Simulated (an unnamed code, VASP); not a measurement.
# AlP: VASP beside the unnamed code, part 2 of 2

One calculation is typed for both programs; each brings its own data sets and cutoff. How far apart do they land?

VASP 6.6.1 and the unnamed code.

So far. Step 3 (unnamed code: single point, PBE): The run ends at a pressure of 2.74 GPa.

The database entry behind the starting cell differs from later determinations by our own check (0.1 to 0.3 % short, probably kX units), so it need not match the best structure at ambient conditions.

## (7) Side by side

What differs besides the data sets and the points named for the pairs above, as far as they apply: VASP's response is taken on the typed mesh, the unnamed code refines its own for the field response alone. Total energies have different zeros and are not compared.

Compared:

```
                                     quantity  unnamed  VASP  difference
                                        ε∞ xx    8.07   8.11     -0.50 %
                                        ε∞ yy    8.07   8.11     -0.50 %
                                        ε∞ zz    8.07   8.11     -0.50 %
 Born charge of P1 (mean of the diagonal) (e)   -2.23  -2.23       +0.01
Born charge of Al2 (mean of the diagonal) (e)    2.23   2.23       -0.01
```

## (8) VASP: single point, LDA

A single point gives forces, pressure and levels at one fixed geometry, so differences don't come from the geometry; what else differs is listed under the comparison.

INCAR

```
SYSTEM = AlP
PREC = Accurate
ENCUT = 400
EDIFF = 1E-07
NELM = 100
ISMEAR = 0
SIGMA = 0.05
LREAL = .FALSE.
ALGO = Normal
GGA = CA
NBANDS = 24
LWAVE = .FALSE.
LCHARG = .FALSE.
KPAR = 4
LOPTICS = .TRUE.
NEDOS = 2000
CSHIFT = 0.15
```

POSCAR

```
AlP
1.0
    0.0000000000      2.7255000000      2.7255000000
    2.7255000000      0.0000000000      2.7255000000
    2.7255000000      2.7255000000      0.0000000000
P Al
1 1
Direct
    0.7500000000      0.7500000000      0.7500000000
    0.0000000000      0.0000000000      0.0000000000
```

KPOINTS

```
Automatic mesh
0
Gamma
11 11 11
0 0 0
```

PAW data sets: P and Al (PBE family, release 64).

Run with:

```bash
$ mpirun -np 4 vasp_std
```

Numbers of over 12 decimals in the logs are rounded to 6 here.

Output:

```text
[banner, memory and clock lines left out]
running    4 mpi-ranks, on    1 nodes
[...]
|                                                                             |
|               ----> ADVICE to this user running VASP <----                  |
|                                                                             |
|     You enforced a specific xc type in the INCAR file but a different       |
|     [... a line on the potential file left out ...]
|     I HOPE YOU KNOW WHAT YOU ARE DOING!                                     |
|                                                                             |

 LDA part: xc-table for (Slater(with rela. corr.)+CA(PZ))
 , standard interpolation
 POSCAR, INCAR and KPOINTS ok, starting setup
[...]
entering main loop
       N       E                     dE             d eps       ncg     rms          rms(c)
DAV:   1     0.101905424256E+02    0.10191E+02   -0.21889E+03  2688   0.199E+02
DAV:   2    -0.111777276250E+02   -0.21368E+02   -0.20521E+02  3536   0.569E+01
DAV:   3    -0.118252046677E+02   -0.64748E+00   -0.64456E+00  3456   0.824E+00
DAV:   4    -0.118301865504E+02   -0.49819E-02   -0.49814E-02  3176   0.821E-01
[...]
DAV:  11    -0.114082416488E+02   -0.29615E-05   -0.73590E-06  3328   0.758E-03    0.153E-02
DAV:  12    -0.114082413718E+02    0.27701E-06   -0.25997E-07  3320   0.154E-03    0.608E-03
DAV:  13    -0.114082413350E+02    0.36795E-07   -0.15053E-07  3312   0.946E-04
   1 F= -.11408241E+02 E0= -.11408241E+02  d E =-.238658E-11
 optical routines
 imaginary and real dielectric function
 recalculating local potential from charge density
 direction            1
 direction            2
 direction            3
```

Parts of OUTCAR (step 8):

```text
  Total       -0.0982378     -0.0982378     -0.0982378     -0.0000000     -0.0000000     -0.0000000
  in kB       -3.8870561     -3.8870561     -3.8870561     -0.0000000     -0.0000000     -0.0000000
  external PRESSURE =      -3.8870561 kB  Pullay stress =       0.0000000 kB

 POSITION                                       TOTAL-FORCE (eV/Angst)
 -----------------------------------------------------------------------------------
      4.08825      4.08825      4.08825         0.000000     -0.000000      0.000000
      0.00000      0.00000      0.00000        -0.000000      0.000000     -0.000000
 -----------------------------------------------------------------------------------
    total drift:                                0.000000      0.000000      0.000000

  FREE ENERGIE OF THE ION-ELECTRON SYSTEM (eV)
  ---------------------------------------------------
  free  energy   TOTEN  =       -11.4082413350 eV

  energy  without entropy=      -11.4082413350  energy(sigma->0) =      -11.40824134

[... 2 parts as in an earlier step ...]

[... 1 further part left out ...]
[key lines of the parts left out:]
E-fermi :   4.6753
```

## (9) the unnamed code: single point, LDA

The same cell, functional (in two slightly different forms), mesh and smearing now go to the unnamed code, which takes its cutoff from its data sets.

input.yaml

```yaml
crystal:
  lattice:
    - [0.0, 2.7255, 2.7255]
    - [2.7255, 0.0, 2.7255]
    - [2.7255, 2.7255, 0.0]
  atoms:
    - { symbol: P, position: [0.75, 0.75, 0.75] }
    - { symbol: Al, position: [0.0, 0.0, 0.0] }
hamiltonian:
  xc: lda
  pseudopotentials: { kind: paw }
kpoints:
  mp_grid: { grid: [11, 11, 11] }
scf:
  occupations: { method: gaussian, width: 0.05 }
  n_extra_bands: 4
output:
  forces: true
  stress: true
  eigenvalues: true
```

Run with:

```bash
$ dft run input.yaml --threads 2 --pin off --max-ram 4608MiB --backend cpu --events-out ev --progress --plain --runs-dir out
```

Output:

```text
[...]
Crystal: 2 atoms, lattice volume = 40.492 Å³
Basis set: ecut = 420 eV, 749 PW (Γ)
Bands: 8, of which v1, the nominal top of the filled ones, is band 4 counted from 1 (3 counted from 0)
Symmetry: 24 space group operations
[...]
k-points: 56 of 1331 (time reversal used)
[...]
Free energy (F): -1240.041443 eV
[...]
Internal energy: -1240.041443 eV  (E = F + TS)
E sigma→0 (E₀):  -1240.041443 eV
Fermi energy:    5.657734 eV
[...]
--- Stress (GPa, compression-positive) ---
       -0.835330       0.000000      -0.000000
        0.000000      -0.835330       0.000000
       -0.000000       0.000000      -0.835330
  P = ⅓ Tr σ = -0.8353 GPa (-8.353 kbar)
--- Band table (eV; the first three rows and the last of 56) ---
[...]
[key lines of the parts left out:]
SCF converged after 6 iterations
```

Run time: 0.73 s. Hardware: 2 threads of Intel Xeon 6975P-C (Granite Rapids), shared host; peak memory 0.34 GiB; 1.1 s of CPU time.

The run ends at a pressure of -0.84 GPa.

## (10) Side by side

What differs besides the data sets and the points named for the pairs above, as far as they apply: the two LDA forms differ slightly; the unnamed code makes its cores anew for this functional, VASP keeps those of its PBE data sets. Total energies have different zeros and are not compared.

The two programs side by side:

```
              quantity  unnamed  VASP  difference
        pressure (GPa)   -0.84  -0.39       -0.45
gap on the k mesh (eV)   1.491  1.488      +0.003
```

## (11) Summary of results

```
difference in gap on the k mesh (single point, PBE) : 0.0024 eV
difference in ε∞ xx (dielectric response, PBE)      : -0.50 %
difference in gap on the k mesh (single point, LDA) : 0.0035 eV
```

In words: The difference in ε∞ xx is -0.50 % (dielectric response, PBE), within the 5 % picked in this series as the mark of a large difference. Differences of this kind measure data sets and numerical settings, not the functional's error against experiment.

[Lines on the potential files, build, host, timing and source positions are cut from VASP's logs without a mark.]

[Logs are printed without paths, hosts, clocks, repeated set-up lines and the standing remarks that a program may print on its own settings, such as how far it seeks lower states.]

[Hosts, paths, dates, database ids (printed as entryN), source tags and the programs' standing remarks are cut or masked in the printed files.]
